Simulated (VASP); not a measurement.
# Rb2YTlF6 (Fm-3m) in VASP: single point with PBEsol

Aim: the single point of Rb2YTlF6 with PBEsol.

All numbers are computed with VASP 6.6.1; they aren't measurements. Logs are shortened: lines on timing, memory, paths and dates and some standing lists are left out, and cuts for length are marked.

## Step 1: The cell of the first run

It takes space group Fm-3m (No. 225, cubic). The conventional cell has a = 9.720 Å, b = 9.720 Å, c = 9.720 Å, α = 90.00°, β = 90.00°, γ = 90.00°. Rb (site symmetry -43m) has 12 F at 3.45 Å and 4 Y at 4.21 Å and 4 Tl at 4.21 Å within 4.5 Å. Y (site symmetry m-3m) has 6 F at 2.19 Å within 2.9 Å. Tl (site symmetry m-3m) has 6 F at 2.67 Å within 3.5 Å. Within 2.9 Å of F (site symmetry 4mm) lie 1 Y at 2.19 Å and 1 Tl at 2.67 Å.

## Step 2: Single point, PBEsol

INCAR

```
SYSTEM = Rb2YTlF6
PREC = Accurate
ENCUT = 600
EDIFF = 1E-6
ISMEAR = 0
SIGMA = 0.01
LREAL = .False.
LASPH = .True.
NELM = 120
ALGO = Normal
ISIF = 2
LWAVE = .False.
LCHARG = .False.
GGA = PS
NBANDS = 53
GGA_COMPAT = .False.
```

KPOINTS

```
Automatic mesh
0
Gamma
  3 3 3
  0 0 0
```

POSCAR

```
Rb2YTlF6
1.0
    0.0000000000      4.8599000000      4.8599000000
    4.8599000000      0.0000000000      4.8599000000
    4.8599000000      4.8599000000      0.0000000000
Rb Y Tl F
2 1 1 6
Direct
    0.7500000000      0.7500000000      0.7500000000
    0.2500000000      0.2500000000      0.2500000000
    0.0000000000      0.0000000000      0.0000000000
    0.5000000000      0.5000000000      0.5000000000
    0.7749860000      0.2250140000      0.2250140000
    0.2250140000      0.2250140000      0.7749860000
    0.2250140000      0.7749860000      0.7749860000
    0.2250140000      0.7749860000      0.2250140000
    0.7749860000      0.2250140000      0.7749860000
    0.7749860000      0.7749860000      0.2250140000
```

Potentials or basis: VASP PAW PBE potentials, release 64 (Rb_sv, Y_sv, Tl_d, F).

Started as:

```console
$ cat potpaw_PBE.64/Rb_sv/POTCAR potpaw_PBE.64/Y_sv/POTCAR potpaw_PBE.64/Tl_d/POTCAR potpaw_PBE.64/F/POTCAR > POTCAR
$ mpirun -np 1 vasp_std > vasp.out
```

OUTCAR:

```text
SYSTEM = Rb2YTlF6
   PREC = Accurate
   ENCUT = 600
   EDIFF = 1E-6
   ISMEAR = 0
   LREAL = .False.
   LASPH = .True.
   NELM = 120
   ISIF = 2
   GGA = PS

 ion  position               nearest neighbor table
   1  0.750  0.750  0.750-   7 3.45   9 3.45  10 3.45   5 3.45   8 3.45  10 3.45   5 3.45   6 3.45
                             9 3.45   6 3.45   7 3.45   8 3.45   3 4.21   4 4.21   4 4.21   3 4.21
   2  0.250  0.250  0.250-   5 3.45   9 3.45  10 3.45   7 3.45   8 3.45  10 3.45   6 3.45   7 3.45
                             9 3.45   5 3.45   6 3.45   8 3.45   3 4.21   4 4.21   3 4.21   3 4.21
   3  0.000  0.000  0.000-   5 2.19   6 2.19   7 2.19   8 2.19   9 2.19  10 2.19   1 4.21   1 4.21
                             1 4.21   2 4.21   1 4.21   2 4.21   2 4.21   2 4.21
   4  0.500  0.500  0.500-   5 2.67   6 2.67   7 2.67   8 2.67   9 2.67  10 2.67   2 4.21   2 4.21
                             1 4.21   2 4.21   2 4.21   1 4.21   1 4.21   1 4.21
   5  0.775  0.225  0.225-   3 2.19   4 2.67   2 3.45   1 3.45   1 3.45   2 3.45
   6  0.225  0.225  0.775-   3 2.19   4 2.67   2 3.45   1 3.45   1 3.45   2 3.45
   7  0.225  0.775  0.775-   3 2.19   4 2.67   1 3.45   1 3.45   2 3.45   2 3.45
   8  0.225  0.775  0.225-   3 2.19   4 2.67   2 3.45   1 3.45   1 3.45   2 3.45
   9  0.775  0.225  0.775-   3 2.19   4 2.67   1 3.45   1 3.45   2 3.45   2 3.45
  10  0.775  0.775  0.225-   3 2.19   4 2.67   1 3.45   1 3.45   2 3.45   2 3.45

  LATTYP: Found a face centered cubic cell.
 ALAT       =     9.7198000000

  Lattice vectors:

 A1 = (   0.0000000000,   4.8599000000,   4.8599000000)
 A2 = (   4.8599000000,   0.0000000000,   4.8599000000)
 A3 = (   4.8599000000,   4.8599000000,   0.0000000000)

Analysis of symmetry for initial positions (statically):
=====================================================================
 Subroutine PRICEL returns:
 Original cell was already a primitive cell.

 Routine SETGRP: Setting up the symmetry group for a
 face centered cubic supercell.

 Subroutine GETGRP returns: Found 48 space group operations
 (whereof 48 operations were pure point group operations)
 out of a pool of 48 trial point group operations.

The static configuration has the point symmetry O_h .

Analysis of symmetry for dynamics (positions and initial velocities):
=====================================================================
 Subroutine PRICEL returns:
 Original cell was already a primitive cell.

 Routine SETGRP: Setting up the symmetry group for a
 face centered cubic supercell.

 Subroutine GETGRP returns: Found 48 space group operations
 (whereof 48 operations were pure point group operations)
 out of a pool of 48 trial point group operations.

The dynamic configuration has the point symmetry O_h .

 Subroutine INISYM returns: Found 48 space group operations
 (whereof 48 operations are pure point group operations),
 and found     1 'primitive' translations

----------------------------------------------------------------------------------------

                                     Primitive cell

  volume of cell :     229.5683

  direct lattice vectors                    reciprocal lattice vectors
     0.000000000  4.859900000  4.859900000    -0.102882775  0.102882775  0.102882775
     4.859900000  0.000000000  4.859900000     0.102882775 -0.102882775  0.102882775
     4.859900000  4.859900000  0.000000000     0.102882775  0.102882775 -0.102882775

  length of vectors
     6.872936492  6.872936492  6.872936492     0.178198194  0.178198194  0.178198194

  position of ions in fractional coordinates (direct lattice)
     0.750000000  0.750000000  0.750000000
     0.250000000  0.250000000  0.250000000
     0.000000000  0.000000000  0.000000000
     0.500000000  0.500000000  0.500000000
     0.774986000  0.225014000  0.225014000
     0.225014000  0.225014000  0.774986000
     0.225014000  0.774986000  0.774986000
     0.225014000  0.774986000  0.225014000
     0.774986000  0.225014000  0.774986000
     0.774986000  0.774986000  0.225014000

  ion indices of the primitive-cell ions
   primitive index   ion index
                 1           1
                 2           2
                 3           3
                 4           4
                 5           5
                 6           6
                 7           7
                 8           8
                 9           9
                10          10

----------------------------------------------------------------------------------------

 KPOINTS: Automatic mesh

Automatic generation of k-mesh.
 Grid dimensions read from file:
 generate k-points for:    3    3    3

 Generating k-lattice:

  Cartesian coordinates                     Fractional coordinates (reciprocal lattice)
    -0.034294258  0.034294258  0.034294258     0.333333333  0.000000000  0.000000000
     0.034294258 -0.034294258  0.034294258     0.000000000  0.333333333  0.000000000
     0.034294258  0.034294258 -0.034294258     0.000000000  0.000000000  0.333333333

  Length of vectors
     0.059399398  0.059399398  0.059399398

  Shift w.r.t. Gamma in fractional coordinates (k-lattice)
     0.000000000  0.000000000  0.000000000

 Subroutine IBZKPT returns following result:
 ===========================================

 Found      4 irreducible k-points:

 Following reciprocal coordinates:
            Coordinates               Weight
  0.000000  0.000000  0.000000      1.000000
  0.333333  0.000000  0.000000      8.000000
  0.333333  0.333333  0.000000      6.000000
 -0.333333  0.333333  0.000000     12.000000
   k-points           NKPTS =      4   k-points in BZ     NKDIM =      4   number of bands    NBANDS=     53
   number of dos      NEDOS =    301   number of ions     NIONS =     10
   total plane-waves  NPLWV = 175616
   dimension x,y,z NGX =    56 NGY =   56 NGZ =   56
   dimension x,y,z NGXF=   112 NGYF=  112 NGZF=  112
   ions per type =               2   1   1   6
   NGX,Y,Z   is equivalent  to a cutoff of  13.55, 13.55, 13.55 a.u.
   NGXF,Y,Z  is equivalent  to a cutoff of  27.09, 27.09, 27.09 a.u.
 SYSTEM =  Rb2YTlF6
   PREC   = accura    normal or accurate (medium, high low for compatibility)
   ISTART =      0    job   : 0-new  1-cont  2-samecut
   ICHARG =      2    charge: 1-file 2-atom 10-const
   ISPIN  =      1    spin polarized calculation?
   LNONCOLLINEAR =      F non collinear calculations
   LSORBIT =      F    spin-orbit coupling
   LASPH  =      T    aspherical Exc in radial PAW
   ENCUT  =  600.0 eV  44.10 Ry    6.64 a.u.  13.73 13.73 13.73*2*pi/ulx,y,z
   NELM   =    120;   NELMIN=  2; NELMDL= -5     # of ELM steps
   EDIFF  = 0.1E-05   stopping-criterion for ELM
   LREAL  =      F    real-space projection
   EDIFFG = 0.1E-04   stopping-criterion for IOM
   NSW    =      0    number of steps for IOM
   IBRION =     -1    ionic relax: 0-MD 1-quasi-New 2-CG
   NFREE  =      0    steps in history (QN), initial steepest desc. (CG)
   ISIF   =      2    stress and relaxation
   ISYM   =      2    0-nonsym 1-usesym 2-fastsym
   POTIM  = 0.5000    time-step for ionic-motion
   TEBEG  =    0.0;   TEEND  =   0.0 temperature during run
   PSTRESS=    0.0 pullay stress
   NELECT =      84.0000    total number of electrons
   NUPDOWN=      -1.0000    fix difference up-down
   EMIN   =  10.00;   EMAX   =-10.00  energy-range for DOS
   EFERMI =   0.00;   METHOD = LEGACY
   ISMEAR =     0;   SIGMA  =   0.01  broadening in eV -4-tet -1-fermi 0-gaus
   EFERMI_NEDOS =   21; number of points for ismear=-14 and -15
   IALGO  =     38    algorithm
   IMIX   =      4    mixing-type and parameters
     AMIX     =   0.40;   BMIX     =  1.00
     AMIX_MAG =   1.60;   BMIX_MAG =  1.00
  volume/ion in A,a.u.               =      22.96       154.92
  Fermi-wavevector in a.u.,A,eV,Ry     =   1.170929  2.212735 18.654607  1.371075
  Thomas-Fermi vector in A             =   2.307380
   LORBIT       =      0    0 simple, 1 ext, 2 COOP (PROOUT), +10 PAW based schemes
   GGA     = PS    functional components
   LHFCALC =     F    Hartree Fock is set to
   AEXX    =    0.0000 exact exchange contribution
   IVDW    =     0    specifies the selected vdW correction
   LEPSILON=     F    determine dielectric tensor
   LRPA    =     F    only Hartree local field effects (RPA)
 non-spin polarized calculation
 Gauss-broadening in eV      SIGMA  =   0.01
  energy-cutoff  :      600.00
  volume of cell :      229.57
 maximum number of plane-waves:      7727
   NGX = 27   NGY = 27   NGZ = 27

 number of electron      84.0000010 magnetization

 Free energy of the ion-electron system (eV)
  ---------------------------------------------------
  ext. energy  EPLUGINS =         0.00000000
  ---------------------------------------------------
  free energy    TOTEN  =       -53.60697972 eV

  energy without entropy =      -53.60697972  energy(sigma->0) =      -53.60697972

 E-fermi :  -0.9551     XC(G=0):  -8.0918

 val. band max:       -1.1134498266   @ k =   0.3333   0.0000   0.0000
 cond. band min:       3.6521666532   @ k =   0.3333   0.0000   0.0000
 fundamental gap:      4.7656164797
 Fermi energy:        -0.9551095559

 k-point     1 :       0.0000    0.0000    0.0000
  band No.  band energies     occupation
      1     -40.7009      2.00000
      2     -26.2592      2.00000
      3     -26.2511      2.00000
      4     -22.6482      2.00000
      5     -22.6482      2.00000
      6     -22.6482      2.00000
[... 45 lines left out ...]
     52       7.3699      0.00000
     53       7.9923      0.00000

 k-point     2 :       0.3333    0.0000    0.0000
  band No.  band energies     occupation
      1     -40.7009      2.00000
      2     -26.2569      2.00000
      3     -26.2528      2.00000
      4     -22.6577      2.00000
      5     -22.6470      2.00000
      6     -22.6470      2.00000
[... 45 lines left out ...]
     52       7.1240      0.00000
     53       7.4926      0.00000

 k-point     3 :       0.3333    0.3333    0.0000
  band No.  band energies     occupation
      1     -40.7009      2.00000
      2     -26.2569      2.00000
      3     -26.2527      2.00000
      4     -22.6502      2.00000
      5     -22.6491      2.00000
      6     -22.6491      2.00000
[... 45 lines left out ...]
     52       6.3108      0.00000
     53       7.5192      0.00000

 k-point     4 :      -0.3333    0.3333    0.0000
  band No.  band energies     occupation
      1     -40.7009      2.00000
      2     -26.2547      2.00000
      3     -26.2547      2.00000
      4     -22.6546      2.00000
      5     -22.6486      2.00000
      6     -22.6475      2.00000
[... 45 lines left out ...]
     52       6.9570      0.00000
     53       6.9913      0.00000

------------------------ aborting loop because EDIFF is reached ----------------------------------------

  FORCE on cell =-STRESS in cart. coord.  units (eV):
  Direction    XX          YY          ZZ          XY          YZ          ZX
  --------------------------------------------------------------------------------------
  -------------------------------------------------------------------------------------
  Total       -3.4165537     -3.4165537     -3.4165537      0.0000000      0.0000000      0.0000000
  in kB      -23.8444239    -23.8444239    -23.8444239      0.0000000      0.0000000      0.0000000
  external PRESSURE =     -23.8444239 kB  Pullay stress =       0.0000000 kB

 VOLUME and BASIS-vectors are now :
 -----------------------------------------------------------------------------
  energy-cutoff  :      600.00
  volume of cell :      229.57
      direct lattice vectors                 reciprocal lattice vectors
     0.000000000  4.859900000  4.859900000    -0.102882775  0.102882775  0.102882775
     4.859900000  0.000000000  4.859900000     0.102882775 -0.102882775  0.102882775
     4.859900000  4.859900000  0.000000000     0.102882775  0.102882775 -0.102882775

 POSITION                                       TOTAL-FORCE (eV/Angst)
 -----------------------------------------------------------------------------------
      7.28985      7.28985      7.28985        -0.000000     -0.000000     -0.000000
      2.42995      2.42995      2.42995         0.000000      0.000000     -0.000000
      0.00000      0.00000      0.00000        -0.000000      0.000000      0.000000
      4.85990      4.85990      4.85990        -0.000000      0.000000      0.000000
      2.18709      4.85990      4.85990        -0.257353      0.000000      0.000000
      4.85990      4.85990      2.18709        -0.000000      0.000000     -0.257353
      7.53271      4.85990      4.85990         0.257353      0.000000      0.000000
      4.85990      2.18709      4.85990        -0.000000     -0.257353      0.000000
      4.85990      7.53271      4.85990        -0.000000      0.257353      0.000000
      4.85990      4.85990      7.53271        -0.000000      0.000000      0.257353
 -----------------------------------------------------------------------------------
    total drift:                                0.000000      0.000000      0.000000

  FREE ENERGIE OF THE ION-ELECTRON SYSTEM (eV)
  ---------------------------------------------------
  free  energy   TOTEN  =       -53.6069797244 eV

  energy  without entropy=      -53.6069797244  energy(sigma->0) =      -53.60697972
```

Wall time 3.6 min (1 thread of AMD EPYC 7R43 (Zen 3), shared host); peak memory 0.43 GiB.

What came out:

```
Free energy            : -53.6070 eV
Pressure               : -2.4 GPa
Largest force          : 0.257 eV/Å
Band gap on the k mesh : 4.77 eV
```

Forces in eV/Å, atoms in the order of the input:
```
Rb   0.000  0.000  0.000
Rb   0.000  0.000  0.000
Y    0.000  0.000  0.000
Tl   0.000  0.000  0.000
F   -0.257  0.000  0.000
F    0.000  0.000 -0.257
F    0.257  0.000  0.000
F    0.000 -0.257  0.000
F    0.000  0.257  0.000
F    0.000  0.000  0.257
```

Caveat: the PAW data sets were made with another functional, which shifts forces and pressure a little; spin-orbit coupling is left out, which moves the levels of the heavy elements; an odd mesh through Γ misses points on the zone boundary, where band edges can lie.
